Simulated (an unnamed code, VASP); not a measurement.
# Te2Mo in two plane-wave programs, part 2 of 3

Wanted: the spread between two codes on one cell, functional and k mesh. The cell is taken from a series of VASP runs on this material, whose earlier steps may have relaxed, scaled or displaced it; both programs get it as it stands.

VASP 6.6.1 and the unnamed code.

So far: Starting point; the unnamed code: zone-centre phonons, PBEsol.

### Step 3. VASP: zone-centre phonons, PBEsol

Level of this step: PBEsol, no spin polarisation; plane waves and PAW (Te, Mo_sv) (VASP).

The same cell, functional, mesh and smearing now go to VASP, with its own data sets and cutoff.

Lines of VASP's logs that name or quote its potential files are left out.

INCAR reads:

```
SYSTEM = Te2Mo
PREC = Accurate
ENCUT = 450
EDIFF = 1E-08
NELM = 100
ISMEAR = 0
SIGMA = 0.03
LREAL = .FALSE.
ALGO = Normal
GGA = PS
NBANDS = 32
LASPH = .TRUE.
LORBIT = 11
LWAVE = .FALSE.
LCHARG = .FALSE.
KPAR = 8
IBRION = 6
NFREE = 2
POTIM = 0.015
NSW = 1
ISIF = 2
```

POSCAR reads:

```
Te2Mo
1.0
    3.4940891128      0.0000000000      0.0000000000
   -1.7470445564      3.0259699348      0.0000000000
    0.0000000000      0.0000000000     13.9982596966
Te Mo
4 2
Direct
    0.6666666667      0.3333333333      0.3791054946
    0.3333333333      0.6666666667      0.8791054946
    0.6666666667      0.3333333333      0.1208945054
    0.3333333333      0.6666666667      0.6208945054
    0.6666666667      0.3333333333      0.7500000000
    0.3333333333      0.6666666667      0.2500000000
```

KPOINTS reads:

```
Automatic mesh
0
Gamma
8 8 2
0 0 0
```

Potentials, in the order of the species: Te and Mo_sv (PBE family, release 64).

The run is started by

```
mpirun -np 8 vasp_std
```

Numbers of over 12 decimals in the logs are rounded to 6 here.

Output:

```text
[banner, memory and clock lines left out]
running    8 mpi-ranks, on    1 nodes
 distrk:  each k-point on    1 cores,    8 groups
 distr:  one band on    1 cores,    1 groups

 POSCAR found type information on POSCAR TeMo
 POSCAR found :  2 types and       6 ions
|                                                                             |
|           W    W    AA    RRRRR   N    N  II  N    N   GGGG   !!!           |
|           W    W   A  A   R    R  NN   N  II  NN   N  G    G  !!!           |
|           W    W  A    A  R    R  N N  N  II  N N  N  G       !!!           |
|           W WW W  AAAAAA  RRRRR   N  N N  II  N  N N  G  GGG   !            |
|           WW  WW  A    A  R   R   N   NN  II  N   NN  G    G                |
|           W    W  A    A  R    R  N    N  II  N    N   GGGG   !!!           |
|                                                                             |
|     For optimal performance we recommend to set                             |
|       NCORE = 2 up to number-of-cores-per-socket                            |
|     NCORE specifies how many cores store one orbital (NPAR=cpu/NCORE).      |
|     This setting can greatly improve the performance of VASP for DFT.       |
|     The default, NCORE=1 might be grossly inefficient on modern             |
|     multi-core architectures or massively parallel machines. Do your        |
|     Unfortunately you need to use the default for GW and RPA                |
|     calculations (for HF NCORE is supported but not extensively tested      |
|     yet).                                                                   |
|                                                                             |

|                                                                             |
|               ----> ADVICE to this user running VASP <----                  |
|                                                                             |
|     You enforced a specific xc type in the INCAR file but a different       |
|     [... a line on the potential file left out ...]
|     I HOPE YOU KNOW WHAT YOU ARE DOING!                                     |
|                                                                             |

 LDA part: xc-table for (Slater+PW92), standard interpolation
 POSCAR, INCAR and KPOINTS ok, starting setup
 FFT: planning ... GRIDC
 FFT: planning ... GRID_SOFT
 FFT: planning ... GRID
 WAVECAR not read
 entering main loop
       N       E                     dE             d eps       ncg     rms          rms(c)
DAV:   1     0.365328618842E+03    0.36533E+03   -0.25340E+04  1520   0.130E+03
DAV:   2    -0.197678717062E+02   -0.38510E+03   -0.37646E+03  1584   0.325E+02
DAV:   3    -0.403240697257E+02   -0.20556E+02   -0.20319E+02  1600   0.636E+01
DAV:   4    -0.408472896781E+02   -0.52322E+00   -0.52151E+00  1600   0.996E+00
DAV:   5    -0.408609104463E+02   -0.13621E-01   -0.13616E-01  1680   0.163E+00    0.234E+01
DAV:   6    -0.399224706612E+02    0.93844E+00   -0.85032E+00  1448   0.148E+01    0.906E+00
DAV:   7    -0.398356030692E+02    0.86868E-01   -0.76828E+00  1408   0.116E+01    0.643E+00
DAV:   8    -0.394007180966E+02    0.43488E+00   -0.16392E+00  1536   0.600E+00    0.325E+00
DAV:   9    -0.394010275368E+02   -0.30944E-03   -0.23247E-01  1672   0.218E+00    0.134E+00
DAV:  10    -0.393937521649E+02    0.72754E-02   -0.48722E-02  1496   0.117E+00    0.375E-01
DAV:  11    -0.393938845643E+02   -0.13240E-03   -0.27610E-03  1640   0.258E-01    0.282E-01
DAV:  12    -0.393938099483E+02    0.74616E-04   -0.30388E-04  1528   0.834E-02    0.198E-01
DAV:  13    -0.393937575652E+02    0.52383E-04   -0.14843E-04  1640   0.639E-02    0.929E-02
DAV:  14    -0.393937553864E+02    0.21788E-05   -0.11486E-05  1592   0.138E-02    0.651E-02
DAV:  15    -0.393937536367E+02    0.17497E-05   -0.19772E-06  1528   0.731E-03    0.350E-02
DAV:  16    -0.393937520774E+02    0.15592E-05   -0.32074E-06  1512   0.836E-03    0.169E-02
DAV:  17    -0.393937517835E+02    0.29395E-06   -0.62410E-07  1600   0.347E-03    0.317E-03
DAV:  18    -0.393937517332E+02    0.50319E-07   -0.14849E-07  1648   0.175E-03    0.677E-04
DAV:  19    -0.393937517391E+02   -0.58817E-08   -0.84598E-09   864   0.468E-04
   1 F= -.39393752E+02 E0= -.39393752E+02  d E =-.160630E-49
[... from here on, the cycles between the ionic steps are left out ...]
   2 F= -.39392979E+02 E0= -.39392979E+02  d E =-.100370E-48
   3 F= -.39392979E+02 E0= -.39392979E+02  d E =-.452698E-51
   4 F= -.39392360E+02 E0= -.39392360E+02  d E =-.257593E-48
   5 F= -.39392338E+02 E0= -.39392338E+02  d E =-.143200E-50
   6 F= -.39392142E+02 E0= -.39392142E+02  d E =-.140311E-48
   7 F= -.39392142E+02 E0= -.39392142E+02  d E =-.564042E-11
   8 F= -.39391326E+02 E0= -.39391326E+02  d E =-.225910E-46
 Finite differences progress:
  Degree of freedom:   4/  4
  Displacement:        1/  2
  Total:               7/  8
 bond charge predicted
       N       E                     dE             d eps       ncg     rms          rms(c)
DAV:   1    -0.393755399498E+02    0.15786E-01   -0.64233E+00  1280   0.164E+01    0.531E-01
DAV:   2    -0.393916068267E+02   -0.16067E-01   -0.17072E-01  1480   0.240E+00    0.140E-01
DAV:   3    -0.393913301310E+02    0.27670E-03   -0.23252E-03  1592   0.274E-01    0.111E-01
DAV:   4    -0.393913377368E+02   -0.76059E-05   -0.55245E-04  1520   0.111E-01    0.604E-02
DAV:   5    -0.393913263097E+02    0.11427E-04   -0.53508E-05  1648   0.397E-02    0.391E-02
DAV:   6    -0.393913262944E+02    0.15216E-07   -0.11442E-05  1640   0.196E-02    0.239E-02
DAV:   7    -0.393913263827E+02   -0.88231E-07   -0.46112E-06  1608   0.129E-02    0.871E-03
DAV:   8    -0.393913263114E+02    0.71222E-07   -0.43352E-07  1512   0.460E-03    0.580E-03
DAV:   9    -0.393913262676E+02    0.43797E-07   -0.12819E-07  1688   0.188E-03    0.281E-03
DAV:  10    -0.393913262515E+02    0.16157E-07   -0.65999E-08  1368   0.123E-03    0.125E-03
DAV:  11    -0.393913262453E+02    0.62164E-08   -0.15762E-08   816   0.623E-04
   9 F= -.39391326E+02 E0= -.39391326E+02  d E =-.825245E-51
 Finite differences progress:
  Degree of freedom:   4/  4
  Displacement:        2/  2
  Total:               8/  8
```

From OUTCAR (step 3):

```text
ion  position               nearest neighbor table
   1  0.667  0.333  0.379-   6 2.71   6 2.71   6 2.71   3 3.61
   2  0.333  0.667  0.879-   5 2.71   5 2.71   5 2.71   4 3.61
   3  0.667  0.333  0.121-   6 2.71   6 2.71   6 2.71   1 3.61
   4  0.333  0.667  0.621-   5 2.71   5 2.71   5 2.71   2 3.61
   5  0.667  0.333  0.750-   2 2.71   4 2.71   2 2.71   4 2.71   2 2.71   4 2.71
   6  0.333  0.667  0.250-   1 2.71   3 2.71   1 2.71   3 2.71   1 2.71   3 2.71

  LATTYP: Found a hexagonal cell.
 ALAT       =     3.4940891128
 C/A-ratio  =     4.0062686568

 Subroutine GETGRP returns: Found 24 space group operations
 (whereof 12 operations were pure point group operations)

The static configuration has the point symmetry D_3d.
 The point group associated with its full space group is D_6h.

 Found     20 irreducible k-points:

   k-points           NKPTS =     20   k-points in BZ     NKDIM =     20   number of bands    NBANDS=     32

   dimension x,y,z NGX =    24 NGY =   24 NGZ =   98
   dimension x,y,z NGXF=    48 NGYF=   48 NGZF=  196

   ENCUT  =  450.0 eV  33.07 Ry    5.75 a.u.   6.04  6.04 24.21*2*pi/ulx,y,z

   NELECT =      52.0000    total number of electrons

 k-points in reciprocal lattice and weights: Automatic mesh
   0.00000000  0.00000000  0.00000000       0.008
   0.12500000 -0.00000000  0.00000000       0.047
   0.25000000 -0.00000000  0.00000000       0.047
   0.37500000 -0.00000000  0.00000000       0.047
   0.50000000 -0.00000000  0.00000000       0.023
   0.12500000  0.12500000  0.00000000       0.047
   0.25000000  0.12500000  0.00000000       0.094
   0.37500000  0.12500000  0.00000000       0.094
   0.25000000  0.25000000  0.00000000       0.047
[...]
0.25000000  0.25000000  0.50000000       0.047
   0.37500000  0.25000000  0.50000000       0.047

 average (electrostatic) potential at core
       1 -85.8785       2 -85.8903       3 -85.8828       4 -85.8715       5 -73.1190
       6 -73.1190

 E-fermi :   8.4435

 k-point     1 :       0.0000    0.0000    0.0000
  band No.  band energies     occupation
    ...
     22       7.1411      2.00000
     23       7.1746      2.00000
     24       7.1746      2.00000
     25       7.7799      2.00000
     26       8.1308      2.00000
     27      11.1580      0.00000
     28      11.1580      0.00000
     29      11.2878      0.00000
     30      11.2878      0.00000
     31      11.3970      0.00000
    ...

 k-point     2 :       0.1250   -0.0000    0.0000
  band No.  band energies     occupation
    ...
     22       6.9026      2.00000
     23       7.0687      2.00000
     24       7.0941      2.00000
     25       7.8968      2.00000
     26       8.0419      2.00000
     27      10.4557      0.00000
     28      10.5395      0.00000
     29      10.5560      0.00000
     30      10.6197      0.00000
     31      10.8983      0.00000
    ...

 k-point     3 :       0.2500   -0.0000    0.0000
  band No.  band energies     occupation
    ...
     22       6.9813      2.00000
     23       7.0227      2.00000
     24       7.0570      2.00000
     25       7.2317      2.00000
     26       7.3269      2.00000
     27       9.3400      0.00000
     28       9.9259      0.00000
     29      10.0913      0.00000
     30      10.1219      0.00000
     31      10.4067      0.00000
    ...

  FREE ENERGIE OF THE ION-ELECTRON SYSTEM (eV)
  ---------------------------------------------------
  free  energy   TOTEN  =       -39.3913262453 eV

  energy  without entropy=      -39.3913262453  energy(sigma->0) =      -39.39132625

 Eigenvectors and eigenvalues of the dynamical matrix
 ----------------------------------------------------

   1 f  =    8.757643 THz    55.025891 2PiTHz  292.123513 cm-1    36.218683 meV
             X         Y         Z           dx          dy          dz
      1.747045  1.008657  5.306817     0.000000    0.000000   -0.260292
     -0.000000  2.017313 12.305947     0.000000    0.000000    0.260292
      1.747045  1.008657  1.692313     0.000000    0.000000   -0.260292
     -0.000000  2.017313  8.691443     0.000000    0.000000    0.260292
      1.747045  1.008657 10.498695     0.000000    0.000000   -0.603736
     -0.000000  2.017313  3.499565    -0.000000   -0.000000    0.603736

   2 f  =    8.596299 THz    54.012139 2PiTHz  286.741665 cm-1    35.551419 meV
             X         Y         Z           dx          dy          dz
      1.747045  1.008657  5.306817     0.000000    0.000000    0.261364
     -0.000000  2.017313 12.305947     0.000000   -0.000000    0.261364
      1.747045  1.008657  1.692313     0.000000    0.000000    0.261364
     -0.000000  2.017313  8.691443     0.000000   -0.000000    0.261364
      1.747045  1.008657 10.498695     0.000000    0.000000   -0.602808
     -0.000000  2.017313  3.499565    -0.000000   -0.000000   -0.602808

   3 f  =    7.066698 THz    44.401376 2PiTHz  235.719686 cm-1    29.225503 meV
             X         Y         Z           dx          dy          dz
      1.747045  1.008657  5.306817    -0.000001    0.259612    0.000000
     -0.000000  2.017313 12.305947     0.000001   -0.259612   -0.000000
      1.747045  1.008657  1.692313    -0.000001    0.259612   -0.000000
     -0.000000  2.017313  8.691443     0.000001   -0.259612   -0.000000
      1.747045  1.008657 10.498695    -0.000002    0.604321   -0.000000
     -0.000000  2.017313  3.499565     0.000002   -0.604321   -0.000000

   4 f  =    7.066698 THz    44.401376 2PiTHz  235.719686 cm-1    29.225503 meV
             X         Y         Z           dx          dy          dz
      1.747045  1.008657  5.306817    -0.259612   -0.000001   -0.000000
     -0.000000  2.017313 12.305947     0.259612    0.000001    0.000000
      1.747045  1.008657  1.692313    -0.259612   -0.000001   -0.000000
     -0.000000  2.017313  8.691443     0.259612    0.000001   -0.000000
      1.747045  1.008657 10.498695    -0.604321   -0.000002   -0.000000
     -0.000000  2.017313  3.499565     0.604321    0.000002   -0.000000

   5 f  =    7.063360 THz    44.380397 2PiTHz  235.608315 cm-1    29.211695 meV
             X         Y         Z           dx          dy          dz
      1.747045  1.008657  5.306817     0.000002    0.261328    0.000000
     -0.000000  2.017313 12.305947     0.000002    0.261328    0.000000
      1.747045  1.008657  1.692313     0.000002    0.261328    0.000000
     -0.000000  2.017313  8.691443     0.000002    0.261328   -0.000000
      1.747045  1.008657 10.498695    -0.000004   -0.602839   -0.000000
     -0.000000  2.017313  3.499565    -0.000004   -0.602839   -0.000000

   6 f  =    7.063360 THz    44.380397 2PiTHz  235.608315 cm-1    29.211695 meV
             X         Y         Z           dx          dy          dz
      1.747045  1.008657  5.306817     0.261328   -0.000002   -0.000000
     -0.000000  2.017313 12.305947     0.261328   -0.000002   -0.000000
      1.747045  1.008657  1.692313     0.261328   -0.000002    0.000000
     -0.000000  2.017313  8.691443     0.261328   -0.000002    0.000000
      1.747045  1.008657 10.498695    -0.602839    0.000004    0.000000
     -0.000000  2.017313  3.499565    -0.602839    0.000004    0.000000

   7 f  =    5.224861 THz    32.828770 2PiTHz  174.282603 cm-1    21.608279 meV
             X         Y         Z           dx          dy          dz
      1.747045  1.008657  5.306817    -0.000000    0.000000   -0.500000
     -0.000000  2.017313 12.305947     0.000000    0.000000   -0.500000
      1.747045  1.008657  1.692313    -0.000000    0.000000    0.500000
     -0.000000  2.017313  8.691443    -0.000000   -0.000000    0.500000
      1.747045  1.008657 10.498695     0.000000   -0.000000   -0.000000
     -0.000000  2.017313  3.499565     0.000000   -0.000000   -0.000000

   8 f  =    5.154806 THz    32.388599 2PiTHz  171.945808 cm-1    21.318554 meV
             X         Y         Z           dx          dy          dz
      1.747045  1.008657  5.306817    -0.000000   -0.000000    0.500000
     -0.000000  2.017313 12.305947     0.000000    0.000000   -0.500000
      1.747045  1.008657  1.692313     0.000000   -0.000000   -0.500000
     -0.000000  2.017313  8.691443    -0.000000   -0.000000    0.500000
      1.747045  1.008657 10.498695     0.000000   -0.000000    0.000000
     -0.000000  2.017313  3.499565     0.000000    0.000000    0.000000

   9 f  =    3.566237 THz    22.407330 2PiTHz  118.956872 cm-1    14.748766 meV
             X         Y         Z           dx          dy          dz
      1.747045  1.008657  5.306817     0.000004    0.500000    0.000000
     -0.000000  2.017313 12.305947     0.000004    0.500000    0.000000
      1.747045  1.008657  1.692313    -0.000004   -0.500000    0.000000
     -0.000000  2.017313  8.691443    -0.000004   -0.500000   -0.000000
      1.747045  1.008657 10.498695     0.000000   -0.000000   -0.000000
     -0.000000  2.017313  3.499565     0.000000   -0.000000   -0.000000

  10 f  =    3.566237 THz    22.407330 2PiTHz  118.956872 cm-1    14.748766 meV
             X         Y         Z           dx          dy          dz
      1.747045  1.008657  5.306817    -0.500000    0.000004   -0.000000
     -0.000000  2.017313 12.305947    -0.500000    0.000004    0.000000
      1.747045  1.008657  1.692313     0.500000   -0.000004    0.000000
     -0.000000  2.017313  8.691443     0.500000   -0.000004   -0.000000
      1.747045  1.008657 10.498695    -0.000000    0.000000   -0.000000
     -0.000000  2.017313  3.499565     0.000000    0.000000    0.000000

  11 f  =    3.511745 THz    22.064945 2PiTHz  117.139208 cm-1    14.523404 meV
             X         Y         Z           dx          dy          dz
      1.747045  1.008657  5.306817     0.000002   -0.500000    0.000000
     -0.000000  2.017313 12.305947    -0.000002    0.500000    0.000000
      1.747045  1.008657  1.692313    -0.000002    0.500000   -0.000000
     -0.000000  2.017313  8.691443     0.000002   -0.500000   -0.000000
      1.747045  1.008657 10.498695     0.000000   -0.000000   -0.000000
     -0.000000  2.017313  3.499565     0.000000   -0.000000   -0.000000

  12 f  =    3.511745 THz    22.064945 2PiTHz  117.139208 cm-1    14.523404 meV
             X         Y         Z           dx          dy          dz
      1.747045  1.008657  5.306817    -0.500000   -0.000002   -0.000000
     -0.000000  2.017313 12.305947     0.500000    0.000002    0.000000
      1.747045  1.008657  1.692313     0.500000    0.000002    0.000000
     -0.000000  2.017313  8.691443    -0.500000   -0.000002   -0.000000
      1.747045  1.008657 10.498695     0.000000    0.000000    0.000000
     -0.000000  2.017313  3.499565     0.000000    0.000000   -0.000000

  13 f  =    0.979194 THz     6.152458 2PiTHz   32.662401 cm-1     4.049620 meV
             X         Y         Z           dx          dy          dz
      1.747045  1.008657  5.306817     0.000000   -0.000000   -0.426906
     -0.000000  2.017313 12.305947    -0.000000    0.000000    0.426906
      1.747045  1.008657  1.692313     0.000000   -0.000000   -0.426906
     -0.000000  2.017313  8.691443    -0.000000    0.000000    0.426906
      1.747045  1.008657 10.498695    -0.000000    0.000000    0.368108
     -0.000000  2.017313  3.499565     0.000000   -0.000000   -0.368108
    [... 42 further lines ...]
     -0.000000  2.017313  8.691443    -0.215787    0.367619    0.000000
      1.747045  1.008657 10.498695    -0.187085    0.318723    0.000000
     -0.000000  2.017313  3.499565    -0.187085    0.318723    0.000000

 ELASTIC MODULI CONTR FROM IONIC RELAXATION (kBar)
 Direction    XX          YY          ZZ          XY          YZ          ZX
 --------------------------------------------------------------------------------
 XX        -330.0404   -178.3839   -664.7463     -0.0000     -0.0000     -0.0000
 YY        -178.3839   -330.0404   -664.7463     -0.0000     -0.0000     -0.0000
 ZZ        -664.7463   -664.7463  -1738.2634     -0.0000     -0.0000     -0.0000
 XY          -0.0000     -0.0000     -0.0000    -75.8283     -0.0000     -0.0000
 YZ          -0.0000     -0.0000     -0.0000     -0.0000   -782.6404      0.0000
 ZX          -0.0000     -0.0000     -0.0000      0.0000      0.0000   -782.6393
 --------------------------------------------------------------------------------

 total charge
# of ion       s       p       d       tot
------------------------------------------
    1        1.386   1.974   0.066   3.426
    2        1.386   1.974   0.066   3.426
    3        1.386   1.974   0.066   3.426
    4        1.386   1.974   0.066   3.426
    5        2.259   6.149   4.006  12.414
    6        2.259   6.149   4.006  12.414
--------------------------------------------------
tot         10.063  20.194   8.277  38.535

[... 3 further parts left out ...]
```

CONTCAR:

```
Te2Mo
   1.00000000000000
     3.4940891127999998    0.0000000000000000    0.0000000000000000
    -1.7470445563999999    3.0259699348000000    0.0000000000000000
     0.0000000000000000    0.0000000000000000   13.9982596965999999
  Te              Mo
     4     2
Direct
     0.6666666667000030    0.3333333332999970    0.3791054945999974
     0.3333333332999970    0.6666666667000030    0.8791054945999974
     0.6666666667000030    0.3333333332999970    0.1208945054000026
     0.3333333332999970    0.6666666667000030    0.6208945054000026
     0.6666666667000030    0.3333333332999970    0.7489284382255286
     0.3333333332999970    0.6666666667000030    0.2500000000000000
```

This run has no spin polarisation, so a moment on Mo, if there is one, isn't seen.

### Step 4. Comparison

Known differences besides the potentials themselves: the data sets hold 92 valence electrons in the unnamed code (default PAW (the set named soft_2) files) and 52 in VASP; the cutoff is 420 eV in the unnamed code and 450 eV in VASP; the unnamed code makes its cores anew for this functional, VASP keeps those of its PBE data sets; VASP uses finite displacements, the unnamed code perturbation theory. Total energies have different zeros and are not compared.

Compared:

```tsv
quantity	unnamed code	VASP	difference
optical mode 1 to 2 (cm⁻¹)	25.7	26.0	-0.3
optical mode 3 (cm⁻¹)	32.7	32.7	+0.1
optical mode 4 to 5 (cm⁻¹)	117.1	117.1	-0.03 %
optical mode 6 to 7 (cm⁻¹)	118.9	119.0	-0.04 %
optical mode 8 (cm⁻¹)	171.3	171.9	-0.37 %
optical mode 9 (cm⁻¹)	173.6	174.3	-0.37 %
optical mode 10 to 13 (cm⁻¹)	235.6	235.6	-0.02 %
optical mode 14 (cm⁻¹)	286.0	286.7	-0.27 %
optical mode 15 (cm⁻¹)	291.1	292.1	-0.34 %
```

Modes are paired by rising frequency and degeneracy, not by their patterns, so a pair may still set unlike modes beside each other.

(Continued in part 3 of 3.)

[Lines on the potential files, build, host, timing and source positions are cut from VASP's logs without a mark.]

[Logs are printed without paths, hosts, clocks, repeated set-up lines and the standing remarks that a program may print on its own settings, such as how far it seeks lower states.]

[Hosts, paths, dates, database ids (printed as entryN), source tags and the programs' standing remarks are cut or masked in the printed files.]
